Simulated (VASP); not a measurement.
# Y4As5 in VASP: work function with PBE

Aim: the work function of Y4As5 with PBE.

Program: VASP 6.6.1. These are calculated values, not measurements. Logs are shortened: lines on timing, memory, paths and dates and some standing lists are left out, and cuts for length are marked.

## Step 1: The cell of the first run

The cell holds a slab with vacuum, 9 atoms: a = 4.091 Å, b = 4.091 Å, c = 28.362 Å, α = 90.00°, β = 90.00°, γ = 120.00°.

## Step 2: Work function, PBE (the (1 1 1) slab of YAs, cut from the database cell, not relaxed)

Contents of INCAR:

```
SYSTEM = Y4As5
PREC = Accurate
ENCUT = 520
EDIFF = 1E-6
ISMEAR = 0
SIGMA = 0.05
LREAL = .FALSE.
LASPH = .TRUE.
NELM = 60
ALGO = Normal
ISIF = 2
LWAVE = .FALSE.
LCHARG = .TRUE.
LDIPOL = .TRUE.
IDIPOL = 3
DIPOL = 0.5 0.5 0.500
GGA = PE
LELF = .TRUE.
LVHAR = .TRUE.
LVACPOTAV = .TRUE.
```

Contents of KPOINTS:

```
regular mesh
0
G
  8 8 1
  0 0 0
```

Contents of POSCAR:

```
Y4As5
1.0
    4.0913198359      0.0000000000      0.0000000000
   -2.0456599180      3.5431869129      0.0000000000
    0.0000000000      0.0000000000     28.3621946301
As Y
5 4
Direct
    0.3333333333      0.6666666667      0.2644365183
    0.0000000000      0.0000000000      0.3822182592
    0.6666666667      0.3333333333      0.5000000000
    0.3333333333      0.6666666667      0.6177817408
    0.0000000000      0.0000000000      0.7355634817
    0.6666666667      0.3333333333      0.3233273887
    0.3333333333      0.6666666667      0.4411091296
    0.0000000000      0.0000000000      0.5588908704
    0.6666666667      0.3333333333      0.6766726113
```

Potentials or basis: VASP PAW PBE potentials, release 64 (As, Y_sv).

The run is started by

```console
$ cat potpaw_PBE.64/As/POTCAR potpaw_PBE.64/Y_sv/POTCAR > POTCAR
$ mpirun -np 1 vasp_std > vasp.out
```

OUTCAR:

```text
SYSTEM = Y4As5
   PREC = Accurate
   ENCUT = 520
   EDIFF = 1E-6
   ISMEAR = 0
   LREAL = .FALSE.
   LASPH = .TRUE.
   NELM = 60
   ISIF = 2
   GGA = PE

 ion  position               nearest neighbor table
   1  0.333  0.667  0.264-   6 2.89   6 2.89   6 2.89
   2  0.000  0.000  0.382-   7 2.89   7 2.89   7 2.89   6 2.89   6 2.89   6 2.89
   3  0.667  0.333  0.500-   7 2.89   7 2.89   8 2.89   8 2.89   8 2.89   7 2.89
   4  0.333  0.667  0.618-   8 2.89   8 2.89   8 2.89   9 2.89   9 2.89   9 2.89
   5  0.000  0.000  0.736-   9 2.89   9 2.89   9 2.89
   6  0.667  0.333  0.323-   1 2.89   1 2.89   1 2.89   2 2.89   2 2.89   2 2.89   7 4.09   7 4.09
                             7 4.09
   7  0.333  0.667  0.441-   3 2.89   3 2.89   2 2.89   2 2.89   2 2.89   3 2.89   8 4.09   8 4.09
                             8 4.09   6 4.09   6 4.09   6 4.09
   8  0.000  0.000  0.559-   3 2.89   4 2.89   3 2.89   4 2.89   3 2.89   4 2.89   7 4.09   7 4.09
                             7 4.09   9 4.09   9 4.09   9 4.09
   9  0.667  0.333  0.677-   5 2.89   5 2.89   5 2.89   4 2.89   4 2.89   4 2.89   8 4.09   8 4.09
                             8 4.09

  LATTYP: Found a hexagonal cell.
 ALAT       =     4.0913198359
 C/A-ratio  =     6.9322848782

  Lattice vectors:

 A1 = (   4.0913198359,   0.0000000000,   0.0000000000)
 A2 = (  -2.0456599180,   3.5431869129,   0.0000000000)
 A3 = (   0.0000000000,   0.0000000000,  28.3621946301)

Analysis of symmetry for initial positions (statically):
=====================================================================
 Subroutine PRICEL returns:
 Original cell was already a primitive cell.

 Routine SETGRP: Setting up the symmetry group for a
 hexagonal supercell.

 Subroutine GETGRP returns: Found 12 space group operations
 (whereof  6 operations were pure point group operations)
 out of a pool of 24 trial point group operations.

The static configuration has the point symmetry C_3v.
 The point group associated with its full space group is D_3d.

Analysis of symmetry for dynamics (positions and initial velocities):
=====================================================================
 Subroutine PRICEL returns:
 Original cell was already a primitive cell.

 Routine SETGRP: Setting up the symmetry group for a
 hexagonal supercell.

 Subroutine GETGRP returns: Found 12 space group operations
 (whereof  6 operations were pure point group operations)
 out of a pool of 24 trial point group operations.

The dynamic configuration has the point symmetry C_3v.
 The point group associated with its full space group is D_3d.

 Subroutine INISYM returns: Found 12 space group operations
[... 110 lines left out ...]
   EFERMI =   0.00;   METHOD = LEGACY
   ISMEAR =     0;   SIGMA  =   0.05  broadening in eV -4-tet -1-fermi 0-gaus
   EFERMI_NEDOS =   21; number of points for ismear=-14 and -15
   IALGO  =     38    algorithm
   IMIX   =      4    mixing-type and parameters
     AMIX     =   0.40;   BMIX     =  1.00
     AMIX_MAG =   1.60;   BMIX_MAG =  1.00
  volume/ion in A,a.u.               =      45.68       308.28
  Fermi-wavevector in a.u.,A,eV,Ry     =   0.903009  1.706440 11.094534  0.815425
  Thomas-Fermi vector in A             =   2.026282
   LORBIT       =      0    0 simple, 1 ext, 2 COOP (PROOUT), +10 PAW based schemes
   GGA     = PE    functional components
   LHFCALC =     F    Hartree Fock is set to
   AEXX    =    0.0000 exact exchange contribution
   IVDW    =     0    specifies the selected vdW correction
   LEPSILON=     F    determine dielectric tensor
   LRPA    =     F    only Hartree local field effects (RPA)
 non-spin polarized calculation
 Gauss-broadening in eV      SIGMA  =   0.05
  energy-cutoff  :      520.00
  volume of cell :      411.15
 maximum number of plane-waves:     11139
   NGX = 15   NGY = 15   NGZ =105

 number of electron      68.9999993 magnetization

 dipolmoment           0.000000      0.000000      0.000000 electrons x Angstroem

 Free energy of the ion-electron system (eV)
  ---------------------------------------------------
  ext. energy  EPLUGINS =         0.00000000
  ---------------------------------------------------
  free energy    TOTEN  =       -57.94055502 eV

  energy without entropy =      -57.92739885  energy(sigma->0) =      -57.93397694

 E-fermi :  -0.8350     XC(G=0):  -5.8779

 val. band max:       -0.8829411623   @ k =   0.3750   0.1250   0.0000
 cond. band min:      -0.8274932418   @ k =   0.1250   0.1250   0.0000
 fundamental gap:      0.0554479205
 Fermi energy:        -0.8350359018

 k-point     1 :       0.0000    0.0000    0.0000
  band No.  band energies     occupation
      1     -43.0876      2.00000
      2     -43.0810      2.00000
      3     -42.6964      2.00000
      4     -42.6964      2.00000
      5     -23.2077      2.00000
      6     -23.1014      2.00000
[... 429 lines left out ...]
     40       2.2197      0.00000
     41       2.6925      0.00000

------------------------ aborting loop because EDIFF is reached ----------------------------------------

  FORCE on cell =-STRESS in cart. coord.  units (eV):
  Direction    XX          YY          ZZ          XY          YZ          ZX
  --------------------------------------------------------------------------------------
  -------------------------------------------------------------------------------------
  Total       -0.4992272     -0.4992272      2.5421410      0.0000000      0.0000000      0.0000000
  in kB       -1.9454115     -1.9454115      9.9063324      0.0000000      0.0000000      0.0000000
  external PRESSURE =       2.0051698 kB  Pullay stress =       0.0000000 kB

 VOLUME and BASIS-vectors are now :
 -----------------------------------------------------------------------------
  energy-cutoff  :      520.00
  volume of cell :      411.15
      direct lattice vectors                 reciprocal lattice vectors
     4.091319836  0.000000000  0.000000000     0.244419904  0.141115897  0.000000000
    -2.045659918  3.543186913  0.000000000     0.000000000  0.282231794  0.000000000
     0.000000000  0.000000000 28.362194630     0.000000000  0.000000000  0.035258202

 POSITION                                       TOTAL-FORCE (eV/Angst)
 -----------------------------------------------------------------------------------
     -0.00000      2.36212      7.50000         0.000000     -0.000000     -0.238042
      0.00000      0.00000     10.84055        -0.000000     -0.000000      0.055916
      2.04566      1.18106     14.18110         0.000000     -0.000000      0.000000
     -0.00000      2.36212     17.52165        -0.000000      0.000000     -0.055916
      0.00000      0.00000     20.86219        -0.000000      0.000000      0.238042
      2.04566      1.18106      9.17027         0.000000     -0.000000      0.005184
     -0.00000      2.36212     12.51082        -0.000000      0.000000      0.062413
      0.00000      0.00000     15.85137         0.000000     -0.000000     -0.062413
      2.04566      1.18106     19.19192        -0.000000     -0.000000     -0.005184
 -----------------------------------------------------------------------------------
    total drift:                               -0.000000      0.000000      0.000000

  FREE ENERGIE OF THE ION-ELECTRON SYSTEM (eV)
  ---------------------------------------------------
  free  energy   TOTEN  =       -57.9405550182 eV

  energy  without entropy=      -57.9273988544  energy(sigma->0) =      -57.93397694

 vacuum level on the upper side and lower side of the slab         5.182         5.182
```

OSZICAR:

```text
N       E                     dE             d eps       ncg     rms          rms(c)
DAV:   1     0.455071303876E+03    0.45507E+03   -0.30900E+04   908   0.141E+03
DAV:   2    -0.127600268335E+02   -0.46783E+03   -0.45929E+03   996   0.345E+02
DAV:   3    -0.559335736044E+02   -0.43174E+02   -0.42605E+02  1197   0.759E+01
DAV:   4    -0.611801969070E+02   -0.52466E+01   -0.52286E+01  1576   0.230E+01
[... 19 lines left out ...]
DAV:  24    -0.579405431221E+02   -0.14562E-04   -0.72659E-07   541   0.228E-03    0.111E-03
DAV:  25    -0.579405481860E+02   -0.50639E-05   -0.17276E-07   509   0.144E-03    0.119E-03
DAV:  26    -0.579405530754E+02   -0.48894E-05   -0.18204E-07   517   0.985E-04    0.643E-04
DAV:  27    -0.579405546032E+02   -0.15278E-05   -0.47053E-08   469   0.562E-04    0.581E-04
DAV:  28    -0.579405550182E+02   -0.41506E-06   -0.16659E-08   460   0.349E-04
   1 F= -.57940555E+02 E0= -.57933977E+02  d E =-.131562E-01
```

stdout:

```text
POSCAR found type information on POSCAR AsY
 POSCAR found :  2 types and       9 ions
 scaLAPACK will be used
 LDA part: xc-table for (Slater+PW92), standard interpolation
 POSCAR, INCAR and KPOINTS ok, starting setup
 FFT: planning ... GRIDC
 FFT: planning ... GRID_SOFT
 FFT: planning ... GRID
 WAVECAR not read
 entering main loop
 -----------------------------------------------------------------------------
|                                                                             |
|           W    W    AA    RRRRR   N    N  II  N    N   GGGG   !!!           |
|           W    W   A  A   R    R  NN   N  II  NN   N  G    G  !!!           |
|           W    W  A    A  R    R  N N  N  II  N N  N  G       !!!           |
|           W WW W  AAAAAA  RRRRR   N  N N  II  N  N N  G  GGG   !            |
|           WW  WW  A    A  R   R   N   NN  II  N   NN  G    G                |
|           W    W  A    A  R    R  N    N  II  N    N   GGGG   !!!           |
|                                                                             |
|     Did not find any points to average over, which means that no vacuum     |
|     field-free region was found. Please increase the size of  your cell     |
|     in the dimension of the dipole correction to obtain accurate            |
|     workfunction values.                                                    |
|                                                                             |
 -----------------------------------------------------------------------------
```

Wall time 5.9 min (1 thread of AMD EPYC 7R13 (Zen 3), shared host); peak memory 0.51 GiB.

Results:

```yaml
Free_energy: -57.9406 eV
Largest_force: 0.238 eV/Å
Band_gap_on_the_k_mesh: none (metal or under the smearing width)
Work_function_of_the_upper_face: 6.02 eV
Work_function_of_the_lower_face: 6.02 eV
```

Forces in eV/Å, atoms in the order of the input:
```
As   0.000  0.000 -0.238
As   0.000  0.000  0.056
As   0.000  0.000  0.000
As   0.000  0.000 -0.056
As   0.000  0.000  0.238
Y    0.000  0.000  0.005
Y    0.000  0.000  0.062
Y    0.000  0.000 -0.062
Y    0.000  0.000 -0.005
```

Levels at points of the mesh, in eV from the Fermi level:
| k point | band 31 | band 32 | band 33 | band 34 | band 35 | band 36 | band 37 | band 38 |
| --- | --- | --- | --- | --- | --- | --- | --- | --- |
| (0.00, 0.00, 0.00) | -0.29 | 0.52 | 0.52 | 0.59 | 1.01 | 1.01 | 1.83 | 1.83 |
| (0.50, 0.00, 0.00) | -1.03 | -0.91 | -0.58 | -0.14 | 0.08 | 0.12 | 0.58 | 1.46 |
